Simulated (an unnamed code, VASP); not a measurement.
**GeSe: VASP beside the unnamed code**

Wanted: the spread between two codes on one cell, functional and k mesh. The structure shown is the end of the unnamed-code relaxation below.

Main program and level: unnamed code; plane waves, with VASP 6.6.1 beside it; single point at PBEsol with D3(BJ) and single point at PBEsol.

### Step 1. Set-up

The cell holds 8 atoms: 4 Ge and 4 Se. Cell: a = 3.820 Å, b = 4.380 Å, c = 23.179 Å, α = 90.0°, β = 90.0°, γ = 90.0°. It derives from GeSe. As first built, before any earlier steps moved the atoms: kind sheets cut from a layered crystal; sheets 2; fields 0 to 0.4 V/Å. Vacuum lies along c.

### Step 2. The unnamed code: relaxation, PBEsol with D3(BJ)

The unnamed code runs on its default PAW (the set named soft_2) files.

This run makes the geometry at which the two programs are then compared.

The input, input.yaml:

```yaml
crystal:
  lattice:
    - [3.82, 0.0, 0.0]
    - [0.0, 4.38, 0.0]
    - [0.0, 0.0, 23.17882]
  atoms:
    - { symbol: Ge, position: [0.25, 0.106, 0.67642874] }
    - { symbol: Se, position: [0.75, 0.497, 0.663859938] }
    - { symbol: Se, position: [0.25, 0.997, 0.568895656] }
    - { symbol: Ge, position: [0.75, 0.606, 0.556326854] }
    - { symbol: Ge, position: [0.25, 0.394, 0.443673146] }
    - { symbol: Se, position: [0.75, 0.003, 0.431104344] }
    - { symbol: Se, position: [0.25, 0.503, 0.336140062] }
    - { symbol: Ge, position: [0.75, 0.894, 0.32357126] }
kpoints:
  mp_grid: { grid: [6, 6, 1] }
scf:
  occupations: { method: fermi_dirac, width: 0.02 }
  n_extra_bands: 8
hamiltonian:
  xc: pbesol
  pseudopotentials: { kind: paw }
  dispersion: d3bj
output:
  forces: true
  write_potential: true
  volumetric_format: []
relax:
  f_tol: 0.03
  max_steps: 45
```

Started as:

```bash
$ dft run input.yaml --threads 4 --pin off --max-ram 11264MiB --backend cpu --events-out ev --progress --plain --runs-dir out
```

Numbers of over 12 decimals in the logs are rounded to 6 here.

The log of the run:

```text
scf.n_extra_bands = 8 over 60 filled bands (N_el = 120.0): the run solves 68 bands
Engine: dft, x86_64-unknown-linux-gnu
Pseudopotentials: kind: paw
Pseudopotential: Ge, paw, valence charge 14, recommended cutoff 420 eV (normal), Ge.paw
Pseudopotential: Se, paw, valence charge 16, recommended cutoff 420 eV (normal), Se.paw
Functional definition: PBEsol
  exchange = pbesol_x
  correlation = pbesol_c
Crystal: 8 atoms, lattice volume = 387.819 Å³
Basis set: ecut = 420 eV, 7615 PW (Γ), exchange–correlation on 54×60×320 points (8 copies of the dense FFT grid, shifted against one another)
Bands: 68, of which v1, the nominal top of the filled ones, is band 60 counted from 1 (59 counted from 0)
Symmetry: 4 space group operations
Space group: P21/m (ITA 11), of the structure as read, at distance tolerance 7.3e-5 Å
k-points: 16 of 36
Non-local potential: Ge, projectors of the file, l = 0: 2, l = 1: 2, l = 2: 3, l = 3: 1
Non-local potential: Se, projectors of the file, l = 0: 2, l = 1: 2, l = 2: 3, l = 3: 1
PAW form: soft (Blöchl's): semilocal exchange-correlation on the pseudo side does not see the compensation charge
PAW frozen core: Ge, regenerated for the run's functional, and the local potential with it (the file was generated under x = pbe(κ = 0.804, μ = 0.219515), c = pbe(β = 0.066725))
PAW frozen core: Se, regenerated for the run's functional, and the local potential with it (the file was generated under x = pbe(κ = 0.804, μ = 0.219515), c = pbe(β = 0.066725))
PAW one-centre angular grid: Ge, 590 points (default); XC on 64 Gauss nodes
PAW one-centre angular grid: Se, 590 points (default); XC on 64 Gauss nodes
Initial density: superposition of atomic densities (neutral atoms: chi_scale 0, normalization atom), corrected by the library's trained network
Initial wavefunctions: pseudopotential atomic-orbital guess
Functional: x = pbesol(κ = 0.804, μ = 0.123457), c = pbesol(β = 0.046)
SCF iter   1: F=—  HF=-38714.288959 eV  |F-HF|=—  |Δ(HF+E_count)|=         —  Δρ=1.79e-3  dr2=2.32e-2  ethr=1.77e-3  ⟨swp⟩=7.0  Hψ=4087  notcnv=0
preconditioner: auto → Resta (q_TF=auto, 2.244 Å⁻¹)  ε∞=3.0  [insulator: Δε(μ)=0.945 eV  Ē_g=8.461 eV  σ=0.020 eV  W_gap=1.00  n_scr=76 (ndim 8)  ℏωp=11.9 eV  f_vac=0.512  D(μ)=0.00/eV (n_scr^D=0)  ε∞_Penn≈3.0  vacuum switching on, ρ_ref=5.2e-3 e/Å³]
SCF iter   2: F=—  HF=-38714.282006 eV  |F-HF|=—  |Δ(HF+E_count)|=   6.95e-3  Δρ=7.94e-4  dr2=5.88e-3  ethr=1.93e-5  ⟨swp⟩=2.8  Hψ=2310  notcnv=0  defer=45
SCF iter   3: F=—  HF=-38714.281835 eV  |F-HF|=—  |Δ(HF+E_count)|=   1.72e-4  Δρ=4.67e-4  dr2=2.19e-3  ethr=4.90e-6  ⟨swp⟩=2.0  Hψ=1289  notcnv=0  defer=45
SCF iter   4: F=—  HF=-38714.282023 eV  |F-HF|=—  |Δ(HF+E_count)|=   1.88e-4  Δρ=1.76e-4  dr2=3.38e-4  ethr=1.82e-6  ⟨swp⟩=2.0  Hψ=1229  notcnv=0  defer=45
SCF iter   5: F=—  HF=-38714.282189 eV  |F-HF|=—  |Δ(HF+E_count)|=   1.66e-4  Δρ=4.93e-5  dr2=1.87e-5  ethr=2.82e-7  ⟨swp⟩=2.0  Hψ=1265  notcnv=0  defer=45
SCF iter   6: F=-38714.282207 eV  HF=-38714.282207 eV  |F-HF|=6.84e-7  |Δ(HF+E_count)|=   1.80e-5  Δρ=2.02e-5  dr2=2.35e-6  ethr=1.56e-8  ⟨swp⟩=10.6  Hψ=10029  notcnv=0
WARN: dispersion: an atom stands within reach of a switch of its C6 between two reference coordination numbers of its element: through that C6 alone, e_disp changes by 0.025 eV or more while the distances to its neighbours run over a stretch of 0.05 Å that contains this geometry (sites counted from 0 in the run's list of atoms or, in a supercell that it derives, in that cell's: here a list of 8) — site 3 (Ge): coordination number 3.424 (about 3.20 to 3.65 with every neighbour 0.05 Å farther or nearer), switch near 3.408 between the references 3.897 (weight 0.53) and 2.919 (weight 0.47), e_disp changing by some 0.03 eV; [rest of the remark cut]
SCF 1 converged in 6 iterations: F = -38714.282207 eV  dr2 = 2.35e-6
  greatest PAW one-centre occupation: 1.000 electrons in one spin orbital (limit 2), on the Se atom at site 5 (counted from 0), in its partial waves of l = 2
[...]
SCF 5 converged in 7 iterations: F = -38714.329268 eV  dr2 = 6.12e-8
  Residual-converged pass: ⟨swp⟩=1.0  Hψ=1152  notcnv=0  max |occ|·‖R‖ = 7.0e-9 eV (tolerance 1.0e-8 eV)  dr2=6.12e-8  dr2_onsite=1.28e-8  max |Δocc| = 5.3e-22
relax step   5: F+E_penalty+E_count = -38714.32926833 eV  Δ(F+E_penalty+E_count) = -7.797e-3 eV  max|allowed force component| = 3.006e-2 eV/Å  Δτ_max = 0.0703 Å  (7 SCF iters, accepted)
SCF iter   1: F=—  HF=-38714.329786 eV  |F-HF|=—  |Δ(HF+E_count)|=         —  Δρ=4.26e-4  dr2=4.54e-4  ethr=3.76e-6  ⟨swp⟩=3.9  Hψ=2693  notcnv=0  defer=42
preconditioner: auto → Resta (q_TF=auto, 2.244 Å⁻¹)  ε∞=3.0  [insulator: Δε(μ)=0.980 eV  Ē_g=8.519 eV  σ=0.020 eV  W_gap=1.00  n_scr=76 (ndim 8)  ℏωp=11.9 eV  f_vac=0.515  D(μ)=0.00/eV (n_scr^D=0)  ε∞_Penn≈3.0  vacuum switching on, ρ_ref=5.3e-3 e/Å³]
SCF iter   2: F=—  HF=-38714.329735 eV  |F-HF|=—  |Δ(HF+E_count)|=   5.01e-5  Δρ=2.29e-4  dr2=1.29e-4  ethr=3.78e-7  ⟨swp⟩=1.0  Hψ=1280  notcnv=0  defer=42
SCF iter   3: F=—  HF=-38714.329745 eV  |F-HF|=—  |Δ(HF+E_count)|=   9.80e-6  Δρ=6.65e-5  dr2=1.64e-4  ethr=1.08e-7  ⟨swp⟩=2.0  Hψ=1257  notcnv=0  defer=42
SCF iter   4: F=—  HF=-38714.329724 eV  |F-HF|=—  |Δ(HF+E_count)|=   2.16e-5  Δρ=1.60e-5  dr2=9.39e-7  ethr=1.08e-7  ⟨swp⟩=2.0  Hψ=1195  notcnv=0  defer=42
SCF iter   5: F=—  HF=-38714.329605 eV  |F-HF|=—  |Δ(HF+E_count)|=   1.19e-4  Δρ=5.64e-6  dr2=8.54e-8  ethr=8.33e-11  ⟨swp⟩=7.7  Hψ=7656  notcnv=0
SCF iter   6: F=-38714.329605 eV  HF=-38714.329605 eV  |F-HF|=1.66e-9  |Δ(HF+E_count)|=   2.94e-8  Δρ=1.31e-6  dr2=6.55e-9  ethr=7.12e-11  ⟨swp⟩=6.1  Hψ=6862  notcnv=0
WARN: dispersion: an atom stands within reach of a switch of its C6 between two reference coordination numbers of its element: through that C6 alone, e_disp changes by 0.025 eV or more while the distances to its neighbours run over a stretch of 0.05 Å that contains this geometry (sites counted from 0 in the run's list of atoms or, in a supercell that it derives, in that cell's: here a list of 8) — site 3 (Ge): coordination number 3.420 (about 3.19 to 3.65 with every neighbour 0.05 Å farther or nearer), switch near 3.408 between the references 3.897 (weight 0.52) and 2.919 (weight 0.48), e_disp changing by some 0.03 eV; [rest of the remark cut]
SCF 6 converged in 6 iterations: F = -38714.329605 eV  dr2 = 6.55e-9
relax step   6: F+E_penalty+E_count = -38714.32960454 eV  Δ(F+E_penalty+E_count) = -3.362e-4 eV  max|allowed force component| = 3.910e-3 eV/Å  Δτ_max = 0.0160 Å  (6 SCF iters, accepted)
NSCF: frozen V_eff on 16 k-points
the band table was solved once a step of the walk had ended and its energy, with any forces and stress, was formed, with the checks that follow a solve (4605 applications of the Hamiltonian). They found nothing against the state; the energy, forces and stress were not computed again (output.eigenvalues in the input reference)
SCF converged after 6 iterations
Free energy (F): -38714.329605 eV
Harris-Foulkes:  -38714.329605 eV  (|F-HF|=1.66e-9)
Internal energy: -38714.329605 eV  (E = F + TS)
E sigma→0 (E₀):  -38714.329605 eV
Fermi energy:    2.051500 eV
--- Per-component energies (eV) ---
  E_band       = -2923.413218
  E_kinetic    = 912.185802
  E_local      = -111306.579414  (includes V_loc(G=0)·N_el)
  E_nonlocal   = -706.590891
  E_hartree    = 54586.281381
  E_xc         = -711.680361
  E_vxc        = -648.397853  (∫ρ·V_xc dr)
  E_paw        = -15368.678366  (= ΣΔE_a)
  E_vpaw       = -346.584938  (= ΣTr[D̂ρ^β])
  E_aug_tail   = -0.001215  (compensation charges beyond the density's cutoff)
  E_ewald      = 33875.033152
  E_disp       = -2.005239  (pairwise vdW)
  E_core_change = 7.705547  (= ΣΔE_core)
  E_smearing   = -0.000000  (= −TS)
  E_closure    = 0.000000  (closes the sum)
  Σ components = -38714.329605   (vs F -38714.329605, Δ=0.00e0)
--- Forces (eV/Å), atoms counted from 1 ---
  atom   1  Ge     0.00000000     0.00000816     0.00009679
  atom   2  Se     0.00000000     0.00296566     0.00095438
  atom   3  Se     0.00000000    -0.00391045    -0.00272001
  atom   4  Ge     0.00000000     0.00090147    -0.00270043
  atom   5  Ge     0.00000000    -0.00090147     0.00270043
  atom   6  Se     0.00000000     0.00391045     0.00272001
  atom   7  Se     0.00000000    -0.00296566    -0.00095438
  atom   8  Ge     0.00000000    -0.00000816    -0.00009679
  max |Σ_I F_I| component: 2.44e-19 eV/Å
--- Band table (eV; the first three rows and the last of 16) ---
  k-point 0: bands = [... 56 lower, -0.2587, 0.1075, 0.8628, 1.3331, 2.6922, 4.0510, 4.1782, 4.2583, ... 4 higher]
  k-point 1: bands = [... 56 lower, 0.1334, 0.3261, 0.6406, 1.1416, 2.7556, 4.0361, 4.2251, 4.4086, ... 4 higher]
  k-point 2: bands = [... 56 lower, 0.1544, 0.5600, 1.3204, 1.5620, 2.8835, 3.1940, 3.2808, 3.9022, ... 4 higher]
  k-point 15: bands = [... 56 lower, -0.2586, -0.2586, 0.0420, 0.0420, 4.5440, 4.5440, 4.6522, 4.6522, ... 4 higher]
--- Relaxed structure (6 steps of the walk, 5 accepted, 0 SCFs on fresh bases) ---
  F+E_penalty+E_count = -38714.32960454 eV   max|allowed force component| = 3.910e-3 eV/Å
  atoms:
    - { symbol: Ge, position: [0.25, 0.097203, 0.671509] }
    - { symbol: Se, position: [0.750000, 0.495517, 0.667135] }
    - { symbol: Se, position: [0.25, 0.998662, 0.564758] }
    - { symbol: Ge, position: [0.750000, 0.602670, 0.558837] }
    - { symbol: Ge, position: [0.25, 0.397330, 0.441163] }
    - { symbol: Se, position: [0.750000, 0.00133817, 0.435242] }
    - { symbol: Se, position: [0.25, 0.504483, 0.332865] }
    - { symbol: Ge, position: [0.750000, 0.902797, 0.328491] }
```

The job ended after 69 s (4 threads of Intel Xeon at 2.50GHz (Skylake/Cascade Lake), shared host; peak memory 1.1 GiB).

### Step 3. VASP: single point, PBEsol with D3(BJ)

The same cell, functional, mesh and smearing now go to VASP, with its own data sets and cutoff.

Lines of VASP's logs that name or quote its potential files are left out.

The input, INCAR:

```
SYSTEM = GeSe
PREC = Accurate
ENCUT = 410
EDIFF = 1E-06
NELM = 100
ISMEAR = -1
SIGMA = 0.02
LREAL = .FALSE.
ALGO = Normal
GGA = PS
IVDW = 12
NBANDS = 49
LORBIT = 11
LWAVE = .FALSE.
LCHARG = .FALSE.
KPAR = 2
ISIF = 0
```

The input, POSCAR:

```
GeSe
1.0
    3.8200000000      0.0000000000      0.0000000000
    0.0000000000      4.3800000000      0.0000000000
    0.0000000000      0.0000000000     23.1788200000
Ge Se
4 4
Direct
    0.2500000000      0.0972034550      0.6715086231
    0.7500000000      0.6026699838      0.5588366789
    0.2500000000      0.3973300162      0.4411633211
    0.7500000000      0.9027965450      0.3284913769
    0.7500000000      0.4955168275      0.6671354558
    0.2500000000      0.9986618350      0.5647577453
    0.7500000000      0.0013381650      0.4352422547
    0.2500000000      0.5044831725      0.3328645442
```

The input, KPOINTS:

```
Automatic mesh
0
Gamma
6 6 1
0 0 0
```

The projector-augmented-wave data sets are Ge_d and Se (PBE family, release 64).

Started as:

```bash
$ mpirun -np 2 vasp_std
```

The log of the run:

```text
[banner, memory and clock lines left out]
running    2 mpi-ranks, on    1 nodes
 distrk:  each k-point on    1 cores,    2 groups
 distr:  one band on    1 cores,    1 groups

 POSCAR found type information on POSCAR GeSe
 POSCAR found :  2 types and       8 ions
|                                                                             |
|               ----> ADVICE to this user running VASP <----                  |
|                                                                             |
|     You enforced a specific xc type in the INCAR file but a different       |
|     [... a line on the potential file left out ...]
|     I HOPE YOU KNOW WHAT YOU ARE DOING!                                     |
|                                                                             |

 LDA part: xc-table for (Slater+PW92), standard interpolation
 POSCAR, INCAR and KPOINTS ok, starting setup
 FFT: planning ... GRIDC
 FFT: planning ... GRID_SOFT
 FFT: planning ... GRID
 WAVECAR not read
 entering main loop
       N       E                     dE             d eps       ncg     rms          rms(c)
DAV:   1     0.760315097100E+03    0.76032E+03   -0.33682E+04  1997   0.216E+03
DAV:   2     0.931870738438E+02   -0.66713E+03   -0.64393E+03  1792   0.603E+02
DAV:   3    -0.289907448160E+02   -0.12218E+03   -0.11911E+03  2226   0.182E+02
DAV:   4    -0.367044802386E+02   -0.77137E+01   -0.76174E+01  1811   0.541E+01
DAV:   5    -0.370563589242E+02   -0.35188E+00   -0.35132E+00  2264   0.111E+01    0.696E+00
DAV:   6    -0.366877510651E+02    0.36861E+00   -0.64521E-01  2190   0.477E+00    0.430E+00
DAV:   7    -0.366392004379E+02    0.48551E-01   -0.30531E-01  2120   0.216E+00    0.668E-01
DAV:   8    -0.366312046831E+02    0.79958E-02   -0.33585E-02  2079   0.131E+00    0.253E-01
DAV:   9    -0.366299315785E+02    0.12731E-02   -0.57948E-03  1872   0.360E-01    0.110E-01
DAV:  10    -0.366299127553E+02    0.18823E-04   -0.47264E-04  2128   0.112E-01    0.511E-02
DAV:  11    -0.366295172188E+02    0.39554E-03   -0.62860E-04  2052   0.910E-02    0.252E-02
DAV:  12    -0.366296125439E+02   -0.95325E-04   -0.51344E-05  1831   0.289E-02    0.190E-02
DAV:  13    -0.366298009084E+02   -0.18836E-03   -0.11168E-04  1697   0.367E-02    0.796E-03
DAV:  14    -0.366298738820E+02   -0.72974E-04   -0.12589E-05  1597   0.167E-02    0.702E-03
DAV:  15    -0.366299681624E+02   -0.94280E-04   -0.39799E-05  1484   0.181E-02    0.379E-03
DAV:  16    -0.366299956787E+02   -0.27516E-04   -0.29401E-06  1452   0.963E-03    0.283E-03
DAV:  17    -0.366300973494E+02   -0.10167E-03   -0.43083E-06  1298   0.587E-03    0.177E-03
DAV:  18    -0.366301568036E+02   -0.59454E-04   -0.33737E-06  1341   0.425E-03    0.864E-04
DAV:  19    -0.366301879469E+02   -0.31143E-04   -0.23338E-06  1364   0.288E-03    0.548E-04
DAV:  20    -0.366301957858E+02   -0.78389E-05   -0.50550E-07  1237   0.147E-03    0.173E-04
DAV:  21    -0.366301975094E+02   -0.17236E-05   -0.11307E-07  1133   0.820E-04    0.929E-05
DAV:  22    -0.366301980049E+02   -0.49544E-06   -0.50287E-08  1086   0.541E-04
   1 F= -.38635103E+02 E0= -.38635103E+02  d E =-.161982E-10
```

Parts of OUTCAR (step 3):

```text
ion  position               nearest neighbor table
   1  0.250  0.097  0.672-   6 2.51   5 2.59   5 2.59
   2  0.750  0.603  0.559-   5 2.55   6 2.58   6 2.58
   3  0.250  0.397  0.441-   8 2.55   7 2.58   7 2.58
   4  0.750  0.903  0.328-   7 2.51   8 2.59   8 2.59
   5  0.750  0.496  0.667-   2 2.55   1 2.59   1 2.59
   6  0.250  0.999  0.565-   1 2.51   2 2.58   2 2.58
   7  0.750  0.001  0.435-   4 2.51   3 2.58   3 2.58
   8  0.250  0.504  0.333-   3 2.55   4 2.59   4 2.59

  LATTYP: Found a simple orthorhombic cell.
 ALAT       =     3.8200000000
 B/A-ratio  =     1.1465968586
 C/A-ratio  =     6.0677539267

 Subroutine GETGRP returns: Found  4 space group operations
 (whereof  2 operations were pure point group operations)

The static configuration has the point symmetry S_2 .
 The point group associated with its full space group is C_2h.

 Found     16 irreducible k-points:

   k-points           NKPTS =     16   k-points in BZ     NKDIM =     16   number of bands    NBANDS=     49

   dimension x,y,z NGX =    28 NGY =   30 NGZ =  160
   dimension x,y,z NGXF=    56 NGYF=   60 NGZF=  320

   ENCUT  =  410.0 eV  30.13 Ry    5.49 a.u.   6.31  7.23 38.27*2*pi/ulx,y,z

   NELECT =      80.0000    total number of electrons

 k-points in reciprocal lattice and weights: Automatic mesh
   0.00000000  0.00000000  0.00000000       0.028
   0.16666667  0.00000000  0.00000000       0.056
   0.33333333  0.00000000  0.00000000       0.056
   0.50000000  0.00000000  0.00000000       0.028
   0.00000000  0.16666667  0.00000000       0.056
   0.16666667  0.16666667  0.00000000       0.111
   0.33333333  0.16666667  0.00000000       0.111
   0.50000000  0.16666667  0.00000000       0.056
   0.00000000  0.33333333  0.00000000       0.056
[...]
0.33333333  0.50000000  0.00000000       0.056
   0.50000000  0.50000000  0.00000000       0.028

 average (electrostatic) potential at core
       1 -79.2454       2 -79.3478       3 -79.3478       4 -79.2454       5 -58.5103
       6 -58.6424       7 -58.6424       8 -58.5103

 E-fermi :  -0.0194

 k-point     1 :       0.0000    0.0000    0.0000
  band No.  band energies     occupation
    ...
     36      -2.2949      2.00000
     37      -2.2792      2.00000
     38      -1.9190      2.00000
     39      -1.1552      2.00000
     40      -0.6833      2.00000
     41       0.6647      0.00000
     42       2.0243      0.00000
     43       2.1461      0.00000
     44       2.2263      0.00000
     45       2.7547      0.00000
    ...

 k-point     2 :       0.1667    0.0000    0.0000
  band No.  band energies     occupation
    ...
     36      -2.4545      2.00000
     37      -2.0993      2.00000
     38      -1.7647      2.00000
     39      -1.0790      2.00000
     40      -0.8362      2.00000
     41       0.8259      0.00000
     42       1.8008      0.00000
     43       2.2406      0.00000
     44       2.4166      0.00000
     45       2.7997      0.00000
    ...

 k-point     3 :       0.3333    0.0000    0.0000
  band No.  band energies     occupation
    ...
     36      -2.4885      2.00000
     37      -1.9050      2.00000
     38      -1.6502      2.00000
     39      -1.2412      2.00000
     40      -1.1964      2.00000
     41       0.5170      0.00000
     42       0.8252      0.00000
     43       1.3472      0.00000
     44       1.4837      0.00000
     45       1.7894      0.00000
    ...

 Edisp (eV)   -2.00491

  energy-cutoff  :      410.00
  volume of cell :      387.82
      direct lattice vectors                 reciprocal lattice vectors
     3.820000000  0.000000000  0.000000000     0.261780105  0.000000000  0.000000000
     0.000000000  4.380000000  0.000000000     0.000000000  0.228310502  0.000000000
     0.000000000  0.000000000 23.178820000     0.000000000  0.000000000  0.043142835

 POSITION                                       TOTAL-FORCE (eV/Angst)
 -----------------------------------------------------------------------------------
      0.95500      0.42575     15.56478         0.000000     -0.013368      0.016309
      2.86500      2.63969     12.95317         0.000000     -0.010926     -0.020240
      0.95500      1.74031     10.22565         0.000000      0.010926      0.020240
      2.86500      3.95425      7.61404         0.000000      0.013368     -0.016309
      2.86500      2.17036     15.46341         0.000000      0.015748      0.014954
      0.95500      4.37414     13.09042         0.000000      0.008546     -0.016659
      2.86500      0.00586     10.08840         0.000000     -0.008546      0.016659
      0.95500      2.20964      7.71541         0.000000     -0.015748     -0.014954
 -----------------------------------------------------------------------------------
    total drift:                                0.000000     -0.000000     -0.000000

  FREE ENERGIE OF THE ION-ELECTRON SYSTEM (eV)
  ---------------------------------------------------
  free  energy   TOTEN  =       -38.6351031706 eV

  energy  without entropy=      -38.6351031706  energy(sigma->0) =      -38.63510317

 total charge
# of ion       s       p       d       tot
------------------------------------------
    1        1.315   0.821  10.023  12.159
    2        1.308   0.811  10.027  12.146
    3        1.308   0.811  10.027  12.146
    4        1.315   0.821  10.023  12.159
    5        1.476   2.304   0.033   3.814
    6        1.477   2.306   0.039   3.822
    7        1.477   2.306   0.039   3.822
    8        1.476   2.304   0.033   3.814
--------------------------------------------------
tot         11.152  12.483  40.245  63.880

[... 3 further parts left out ...]
```

### Step 4. Differences

Known differences besides the PAW data sets themselves: the data sets hold 120 valence electrons in the unnamed code (default PAW (the set named soft_2) files) and 80 in VASP; the cutoff is 420 eV in the unnamed code and 410 eV in VASP; the unnamed code makes its cores anew for this functional, VASP keeps those of its PBE data sets; VASP leaves aspherical gradient terms in its spheres out (LASPH is not set), the unnamed code keeps them. Total energies have different zeros and are not compared.

Compared:

```tsv
quantity	unnamed code	VASP	difference
gap on the k mesh (eV)	0.979	0.974	+0.005
```

At this near-relaxed geometry the largest component of a force difference is 18 meV/Å.

(Continued in part 2 of 2.)

[Lines on the potential files, build, host, timing and source positions are cut from VASP's logs without a mark.]

[Logs are printed without paths, hosts, clocks, repeated set-up lines and the standing remarks that a program may print on its own settings, such as how far it seeks lower states.]

[Hosts, paths, dates, database ids (printed as entryN), source tags and the programs' standing remarks are cut or masked in the printed files.]
